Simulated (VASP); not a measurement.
# CaSn: input slips in a relaxation and what they do

Aim: see how common mistakes in a VASP relaxation show up, on CaSn. The starting structure is a computed structure from the Materials Project. The first relaxation on each setting starts from this cell expanded by 3 % in volume.

Program: VASP 6.6.1. Level of theory: Kohn-Sham DFT with plane waves and PAW; PBEsol. Results are calculated unless marked as measured.

### 1. Starting point

Symmetry: Cmcm, No. 63, orthorhombic system. The conventional cell has a = 4.828 Å, b = 11.507 Å, c = 4.383 Å, α = 90.00°, β = 90.00°, γ = 90.00°. Nearest to Sn lie 2 Sn at 2.93 Å and 7 Ca at 3.25 to 3.48 Å. Nearest to Ca lie 7 Sn at 3.25 to 3.48 Å. Farther neighbours are not listed.

### 2. Reference relaxation

This run starts from the cell of an earlier relaxation, which isn't shown; the restart sets up the plane waves anew.

File INCAR:

```
SYSTEM = CaSn
PREC = Accurate
ENCUT = 450
EDIFF = 1E-06
NELM = 100
ISMEAR = 1
SIGMA = 0.15
LREAL = .FALSE.
ALGO = Normal
GGA = PS
NBANDS = 30
LORBIT = 11
LWAVE = .FALSE.
LCHARG = .FALSE.
KPAR = 4
IBRION = 2
NSW = 50
ISIF = 3
EDIFFG = -0.004
```

File POSCAR:

```
CaSn
1.0
    2.3720693297     -5.7241545150      0.0000000000
    2.3720693297      5.7241545150      0.0000000000
    0.0000000000      0.0000000000      4.3255477675
Sn Ca
2 2
Direct
    0.5851744113      0.4148255887      0.2500000000
    0.4148255887      0.5851744113      0.7500000000
    0.8658537276      0.1341462724      0.2500000000
    0.1341462724      0.8658537276      0.7500000000
```

File KPOINTS:

```
Automatic mesh
0
Gamma
8 8 8
0 0 0
```

PAW data sets: Sn_d and Ca_sv (PBE family, release 64).

The run is started by

```sh
> mpirun -np 4 vasp_std
```

Log:

```text
[banner, memory and clock lines left out]
running    4 mpi-ranks, on    1 nodes
 distrk:  each k-point on    1 cores,    4 groups
 distr:  one band on    1 cores,    1 groups

 POSCAR found type information on POSCAR SnCa
 POSCAR found :  2 types and       4 ions
|                                                                             |
|               ----> ADVICE to this user running VASP <----                  |
|                                                                             |
|     You enforced a specific xc type in the INCAR file but a different       |
|     [... a line on the potential file left out ...]
|     I HOPE YOU KNOW WHAT YOU ARE DOING!                                     |
|                                                                             |

 LDA part: xc-table for (Slater+PW92), standard interpolation
 POSCAR, INCAR and KPOINTS ok, starting setup
 FFT: planning ... GRIDC
 FFT: planning ... GRID_SOFT
 FFT: planning ... GRID
 WAVECAR not read
 entering main loop
       N       E                     dE             d eps       ncg     rms          rms(c)
DAV:   1     0.485099588524E+03    0.48510E+03   -0.22571E+04  6318   0.187E+03
DAV:   2     0.355487446501E+02   -0.44955E+03   -0.43985E+03  6306   0.519E+02
DAV:   3    -0.122004082189E+02   -0.47749E+02   -0.46752E+02  8742   0.167E+02
DAV:   4    -0.155960768177E+02   -0.33957E+01   -0.33578E+01 10042   0.374E+01
DAV:   5    -0.157496405900E+02   -0.15356E+00   -0.15345E+00 10258   0.626E+00    0.583E+00
DAV:   6    -0.156061289737E+02    0.14351E+00   -0.17868E-01  8132   0.414E+00    0.335E+00
DAV:   7    -0.155516520296E+02    0.54477E-01   -0.15372E-01  7660   0.385E+00    0.342E-01
DAV:   8    -0.155526472429E+02   -0.99521E-03   -0.31659E-02 10284   0.125E+00    0.174E-01
DAV:   9    -0.155526841566E+02   -0.36914E-04   -0.16558E-03  8922   0.279E-01    0.115E-01
DAV:  10    -0.155527744752E+02   -0.90319E-04   -0.83648E-04  9516   0.204E-01    0.505E-02
DAV:  11    -0.155527427813E+02    0.31694E-04   -0.11751E-04  9098   0.933E-02    0.951E-03
DAV:  12    -0.155527403847E+02    0.23967E-05   -0.28485E-05  7866   0.318E-02    0.493E-03
DAV:  13    -0.155527406979E+02   -0.31324E-06   -0.37177E-06  6384   0.193E-02
   1 F= -.15552741E+02 E0= -.15553005E+02  d E =-.155527E+02
[...]
2 F= -.15552745E+02 E0= -.15553009E+02  d E =-.474728E-05
[...]
3 F= -.15552745E+02 E0= -.15553009E+02  d E =-.452736E-05
[...]
4 F= -.15552746E+02 E0= -.15553010E+02  d E =-.554111E-05
 curvature:  -0.27 expect dE=-0.332E-05 dE for cont linesearch -0.329E-05
 ZBRENT: interpolating
 opt :   0.9459  next Energy=   -15.552746 (dE=-0.493E-05)
 bond charge predicted
       N       E                     dE             d eps       ncg     rms          rms(c)
DAV:   1    -0.155527497785E+02   -0.28093E-05   -0.92434E-05  7278   0.107E-01    0.110E-02
DAV:   2    -0.155527470461E+02    0.27325E-05   -0.83360E-06  8000   0.319E-02    0.560E-03
DAV:   3    -0.155527460314E+02    0.10147E-05   -0.27372E-06  5602   0.187E-02    0.753E-04
DAV:   4    -0.155527458358E+02    0.19563E-06   -0.57899E-07  3976   0.648E-03
   5 F= -.15552746E+02 E0= -.15553009E+02  d E =-.513783E-05
 curvature:  -0.01 expect dE=-0.729E-07 dE for cont linesearch -0.120E-07
 trial: gam= 0.00000 g(F)=  0.136E-05 g(S)=  0.356E-05 ort =-0.403E-05 (trialstep = 0.989E+00)
 search vector abs. value=  0.491E-05
 reached required accuracy - stopping structural energy minimisation
```

Elapsed: 3.7 min, on 4 MPI ranks of AMD EPYC 7R43, shared host; peak memory 1.7 GiB.

Lines that name or quote the potential files are left out of all logs, and their timing lines are given in words.

OUTCAR, selected parts (step 2):

```text
ion  position               nearest neighbor table
   1  0.585  0.415  0.250-   2 2.91   2 2.91   3 3.21   4 3.26   4 3.26   4 3.26   4 3.26   3 3.45
                             3 3.45
   2  0.415  0.585  0.750-   1 2.91   1 2.91   4 3.21   3 3.26   3 3.26   3 3.26   3 3.26   4 3.45
                             4 3.45
   3  0.866  0.134  0.250-   1 3.21   2 3.26   2 3.26   2 3.26   2 3.26   1 3.45   1 3.45
   4  0.134  0.866  0.750-   2 3.21   1 3.26   1 3.26   1 3.26   1 3.26   2 3.45   2 3.45

  LATTYP: Found a base centered orthorhombic cell.
 ALAT       =     4.7441386594
 B/A-ratio  =     2.4131480658
 C/A-ratio  =     0.9117667248

 Subroutine GETGRP returns: Found  8 space group operations
 (whereof  4 operations were pure point group operations)

The static configuration has the point symmetry C_2h.
 The point group associated with its full space group is D_2h.

 Found    105 irreducible k-points:

   k-points           NKPTS =    105   k-points in BZ     NKDIM =    105   number of bands    NBANDS=     30

   dimension x,y,z NGX =    48 NGY =   48 NGZ =   30
   dimension x,y,z NGXF=    96 NGYF=   96 NGZF=   60

   ENCUT  =  450.0 eV  33.07 Ry    5.75 a.u.  10.72 10.72  7.48*2*pi/ulx,y,z

   NELECT =      48.0000    total number of electrons

 k-points in reciprocal lattice and weights: Automatic mesh
   0.00000000  0.00000000  0.00000000       0.002
   0.12500000 -0.00000000  0.00000000       0.008
   0.25000000 -0.00000000  0.00000000       0.008
   0.37500000  0.00000000  0.00000000       0.008
   0.50000000 -0.00000000  0.00000000       0.004
   0.12500000  0.12500000  0.00000000       0.004
   0.25000000  0.12500000  0.00000000       0.008
   0.37500000  0.12500000  0.00000000       0.008
   0.50000000  0.12500000  0.00000000       0.008
[...]
-0.37500000  0.37500000  0.50000000       0.004
   0.50000000  0.50000000  0.50000000       0.002

 average (electrostatic) potential at core
       1-101.2203       2-101.2203       3 -44.7540       4 -44.7540

 E-fermi :   5.2386

 k-point     1 :       0.0000    0.0000    0.0000
  band No.  band energies     occupation
    ...
     19      -4.2739      2.00000
     20      -0.3863      2.00000
     21       2.6779      2.00000
     22       3.7516      2.00000
     23       4.1782      2.00000
     24       5.3921     -0.05476
     25       5.9112     -0.00000
     26       6.1182     -0.00000
     27       7.4164     -0.00000
     28       8.1686     -0.00000
    ...

 k-point     2 :       0.1250   -0.0000    0.0000
  band No.  band energies     occupation
    ...
     20      -0.3735      2.00000
     21       2.5425      2.00000
     22       3.5652      2.00000
     23       4.1349      2.00000
     24       5.0070      2.05132
     25       5.9832     -0.00000
     26       6.5145     -0.00000
     27       7.2950     -0.00000
     28       7.6193     -0.00000
     29       8.3359      0.00000
    ...

 k-point     3 :       0.2500   -0.0000    0.0000
  band No.  band energies     occupation
    ...
     20      -0.3465      2.00000
     21       2.1138      2.00000
     22       3.3600      2.00000
     23       4.0323      2.00000
     24       4.4157      2.00000
     25       6.2909     -0.00000
     26       6.8744     -0.00000
     27       7.2318     -0.00000
     28       7.5074     -0.00000
     29       7.8239     -0.00000
    ...

  Total       -0.0071836     -0.0148321     -0.0048397      0.0000000      0.0000000      0.0000000
  in kB       -0.0979104     -0.2021579     -0.0659634      0.0000000      0.0000000      0.0000000
  external PRESSURE =      -0.1220105 kB  Pullay stress =       0.0000000 kB

  energy-cutoff  :      450.00
  volume of cell :      117.55
      direct lattice vectors                 reciprocal lattice vectors
     2.372668350 -5.724846608 -0.000000000     0.210733203 -0.087338585  0.000000000
     2.372668350  5.724846608  0.000000000     0.210733203  0.087338585  0.000000000
     0.000000000  0.000000000  4.327041236     0.000000000 -0.000000000  0.231104800

 POSITION                                       TOTAL-FORCE (eV/Angst)
 -----------------------------------------------------------------------------------
      2.37267     -0.97506      1.08176         0.000000      0.002985      0.000000
      2.37267      0.97506      3.24528         0.000000     -0.002985     -0.000000
      2.37267     -4.18881      1.08176         0.000000      0.002269      0.000000
      2.37267      4.18881      3.24528         0.000000     -0.002269     -0.000000
 -----------------------------------------------------------------------------------
    total drift:                                0.000000     -0.000000     -0.000000

  FREE ENERGIE OF THE ION-ELECTRON SYSTEM (eV)
  ---------------------------------------------------
  free  energy   TOTEN  =       -15.5527458358 eV

  energy  without entropy=      -15.5535355647  energy(sigma->0) =      -15.55300908

 reached required accuracy - stopping structural energy minimisation

 total charge
# of ion       s       p       d       tot
------------------------------------------
    1        1.166   1.271   9.946  12.383
    2        1.166   1.271   9.946  12.383
    3        2.042   5.841   0.255   8.138
    4        2.042   5.841   0.255   8.138
--------------------------------------------------
tot          6.416  14.225  20.402  41.043

[... 3 further parts left out ...]
```

The PAW data sets were made with PBE, which is usual practice but a small mismatch for other functionals. The run keeps the 8 symmetry operations of its start, so it cannot find a distortion of lower symmetry.

The reference relaxation ends at 29.387 Å³ an atom.

### 3. Relaxation with the cell held fixed (ISIF = 2)

A slip made on purpose: the cell held fixed (ISIF = 2). Against step 2 the input has ISIF = 2 (also changed: NELM).

INCAR, as its differences from that of step 2:

```diff
@@ -4,3 +4,3 @@
 EDIFF = 1E-06
-NELM = 100
+NELM = 60
 ISMEAR = 1
@@ -17,3 +17,3 @@
 NSW = 50
-ISIF = 3
+ISIF = 2
 EDIFFG = -0.004
```

File POSCAR:

```
CaSn
1.0
    2.4376588590     -5.8106222092      0.0000000000
    2.4376588590      5.8106222092      0.0000000000
    0.0000000000      0.0000000000      4.4266105071
Sn Ca
2 2
Direct
    0.5843464000      0.4156536000      0.2500000000
    0.4156536000      0.5843464000      0.7500000000
    0.8666861000      0.1333139000      0.2500000000
    0.1333139000      0.8666861000      0.7500000000
```

KPOINTS is that of step 2.

The run is started by

```sh
> mpirun -np 4 vasp_std
```

Log:

```text
[banner, memory and clock lines left out]
running    4 mpi-ranks, on    1 nodes
[...]
[... a notice as in an earlier step ...]

 LDA part: xc-table for (Slater+PW92), standard interpolation
 POSCAR, INCAR and KPOINTS ok, starting setup
[...]
entering main loop
       N       E                     dE             d eps       ncg     rms          rms(c)
DAV:   1     0.482391267218E+03    0.48239E+03   -0.22490E+04  6324   0.182E+03
DAV:   2     0.353100775808E+02   -0.44708E+03   -0.43705E+03  6324   0.512E+02
DAV:   3    -0.121380256327E+02   -0.47448E+02   -0.46443E+02  8820   0.166E+02
DAV:   4    -0.155190523267E+02   -0.33810E+01   -0.33493E+01 10098   0.374E+01
[...]
DAV:  11    -0.154923508345E+02    0.29661E-04   -0.11855E-04  8962   0.811E-02    0.897E-03
DAV:  12    -0.154923495968E+02    0.12377E-05   -0.25080E-05  7510   0.246E-02    0.480E-03
DAV:  13    -0.154923497907E+02   -0.19388E-06   -0.25659E-06  6016   0.125E-02
   1 F= -.15492350E+02 E0= -.15492521E+02  d E =-.154923E+02
[... from here on, the cycles between the ionic steps are left out ...]
   2 F= -.15492451E+02 E0= -.15492615E+02  d E =-.101546E-03
   3 F= -.15492500E+02 E0= -.15492655E+02  d E =-.150070E-03
   4 F= -.15492500E+02 E0= -.15492655E+02  d E =-.150094E-03
   5 F= -.15492504E+02 E0= -.15492658E+02  d E =-.373634E-05
   6 F= -.15492509E+02 E0= -.15492663E+02  d E =-.876673E-05
[...]
reached required accuracy - stopping structural energy minimisation
```

Run time: 4.9 min. Hardware: 4 MPI ranks; peak memory 1.7 GiB; 19 min of CPU time.

From OUTCAR (step 3):

```text
  Total       -1.9973294     -1.5661777     -1.8769099      0.0000000      0.0000000      0.0000000
  in kB      -25.5189850    -20.0103532    -23.9804387      0.0000000      0.0000000      0.0000000
  external PRESSURE =     -23.1699256 kB  Pullay stress =       0.0000000 kB

 POSITION                                       TOTAL-FORCE (eV/Angst)
 -----------------------------------------------------------------------------------
      2.43766     -0.97689      1.10665         0.000000      0.000130      0.000000
      2.43766      0.97689      3.31996         0.000000     -0.000130     -0.000000
      2.43766     -4.26444      1.10665         0.000000     -0.001154      0.000000
      2.43766      4.26444      3.31996         0.000000      0.001154     -0.000000
 -----------------------------------------------------------------------------------
    total drift:                               -0.000000     -0.000000      0.000000

  FREE ENERGIE OF THE ION-ELECTRON SYSTEM (eV)
  ---------------------------------------------------
  free  energy   TOTEN  =       -15.4925086510 eV

  energy  without entropy=      -15.4929709067  energy(sigma->0) =      -15.49266274

[... 2 parts as in an earlier step ...]

[... 2 further parts left out ...]
[key lines of the parts left out:]
E-fermi :   4.7985
```

With the cell held fixed (ISIF = 2) the cell ends at 31.350 Å³ an atom, +6.68 % from the reference.

### 4. Relaxation with a functional's name that the tag doesn't take

A slip made on purpose: a functional's name that the tag doesn't take. Against step 2 the input has GGA = PBESOL (also changed: NELM).

INCAR, as its differences from that of step 3:

```diff
@@ -9,3 +9,3 @@
 ALGO = Normal
-GGA = PS
+GGA = PBESOL
 NBANDS = 30
@@ -17,3 +17,3 @@
 NSW = 50
-ISIF = 2
+ISIF = 3
 EDIFFG = -0.004
```

POSCAR is that of step 3.

KPOINTS is that of step 3.

The run is started by

```sh
> mpirun -np 4 vasp_std
```

Log:

```text
[banner, memory and clock lines left out]
running    4 mpi-ranks, on    1 nodes
[...]
|                                                                             |
|     EEEEEEE  RRRRRR   RRRRRR   OOOOOOO  RRRRRR      ###     ###     ###     |
|     E        R     R  R     R  O     O  R     R     ###     ###     ###     |
|     E        R     R  R     R  O     O  R     R     ###     ###     ###     |
|     EEEEE    RRRRRR   RRRRRR   O     O  RRRRRR       #       #       #      |
|     E        R   R    R   R    O     O  R   R                               |
|     E        R    R   R    R   O     O  R    R      ###     ###     ###     |
|     EEEEEEE  R     R  R     R  OOOOOOO  R     R     ###     ###     ###     |
|                                                                             |
|     Error: One of the selected functionals does not exist.                  |
|                                                                             |
|       ---->  I REFUSE TO CONTINUE WITH THIS SICK JOB ... BYE!!! <----       |
|                                                                             |

1
1
1
1
```

Wall time 4 s (4 MPI ranks).

VASP stopped with this message: “Error: One of the selected functionals does not exist”.

### 5. Relaxation with too few ionic steps

A slip made on purpose: too few ionic steps. Against step 2 the input has NSW = 2 (also changed: NELM).

INCAR, as its differences from that of step 4:

```diff
@@ -9,3 +9,3 @@
 ALGO = Normal
-GGA = PBESOL
+GGA = PS
 NBANDS = 30
@@ -16,3 +16,3 @@
 IBRION = 2
-NSW = 50
+NSW = 2
 ISIF = 3
```

POSCAR is that of step 4.

KPOINTS is that of step 4.

The run is started by

```sh
> mpirun -np 4 vasp_std
```

Log:

```text
[... set-up lines as in an earlier step ...]
 entering main loop
       N       E                     dE             d eps       ncg     rms          rms(c)
[... 13 cycles as in an earlier step ...]
   1 F= -.15492350E+02 E0= -.15492521E+02  d E =-.154923E+02
[...]
N       E                     dE             d eps       ncg     rms          rms(c)
DAV:   1    -0.175479142003E+02   -0.20556E+01   -0.47689E+01  7002   0.737E+01    0.777E+00
DAV:   2    -0.159700596118E+02    0.15779E+01   -0.43875E+00  8790   0.225E+01    0.390E+00
DAV:   3    -0.155432884440E+02    0.42677E+00   -0.14466E+00  9608   0.120E+01    0.562E-01
DAV:   4    -0.155500495425E+02   -0.67611E-02   -0.17202E-01  9720   0.199E+00    0.441E-01
DAV:   5    -0.155511111358E+02   -0.10616E-02   -0.97909E-03 10394   0.609E-01    0.262E-01
DAV:   6    -0.155515822503E+02   -0.47111E-03   -0.48992E-03  9518   0.508E-01    0.655E-02
DAV:   7    -0.155516236354E+02   -0.41385E-04   -0.71598E-04 11198   0.144E-01    0.322E-02
DAV:   8    -0.155516339390E+02   -0.10304E-04   -0.57521E-05  8632   0.508E-02    0.664E-03
DAV:   9    -0.155516339379E+02    0.11360E-08   -0.21003E-06  6180   0.121E-02
   2 F= -.15551634E+02 E0= -.15551734E+02  d E =-.592841E-01
 trial-energy change:   -0.059284  1 .order   -0.056323   -0.122889    0.010243
 step:   0.9316(harm=  0.9231)  dis= 0.00148  next Energy=   -15.551983 (dE=-0.596E-01)
```

Run time: 4.1 min. Hardware: 4 MPI ranks; peak memory 1.8 GiB.

From OUTCAR (step 5):

```text
  Total       -0.0707579      0.3230632      0.2246461      0.0000000     -0.0000000      0.0000000
  in kB       -0.9667717      4.4140445      3.0693615      0.0000000     -0.0000000      0.0000000
  external PRESSURE =       2.1722115 kB  Pullay stress =       0.0000000 kB

 POSITION                                       TOTAL-FORCE (eV/Angst)
 -----------------------------------------------------------------------------------
      2.37895     -0.95989      1.08107         0.000000     -0.151686      0.000000
      2.37895      0.95989      3.24321         0.000000      0.151686     -0.000000
      2.37895     -4.18058      1.08107         0.000000      0.056225     -0.000000
      2.37895      4.18058      3.24321         0.000000     -0.056225      0.000000
 -----------------------------------------------------------------------------------
    total drift:                               -0.000000     -0.000000      0.000000

  FREE ENERGIE OF THE ION-ELECTRON SYSTEM (eV)
  ---------------------------------------------------
  free  energy   TOTEN  =       -15.5516339379 eV

  energy  without entropy=      -15.5519337058  energy(sigma->0) =      -15.55173386

[... 1 part as in an earlier step ...]

[... 2 further parts left out ...]
[key lines of the parts left out:]
E-fermi :   5.2748
```

The relaxation used up its 2 ionic steps (NSW) before forces and stress met EDIFFG.

(Part 1 of 2 ends here.)

[Lines on the potential files, build, host, timing and source positions are cut from VASP's logs without a mark.]

[Logs are printed without paths, hosts, clocks, repeated set-up lines and the standing remarks that a program may print on its own settings, such as how far it seeks lower states.]

[Hosts, paths, dates, database ids (printed as entryN), source tags and the programs' standing remarks are cut or masked in the printed files.]
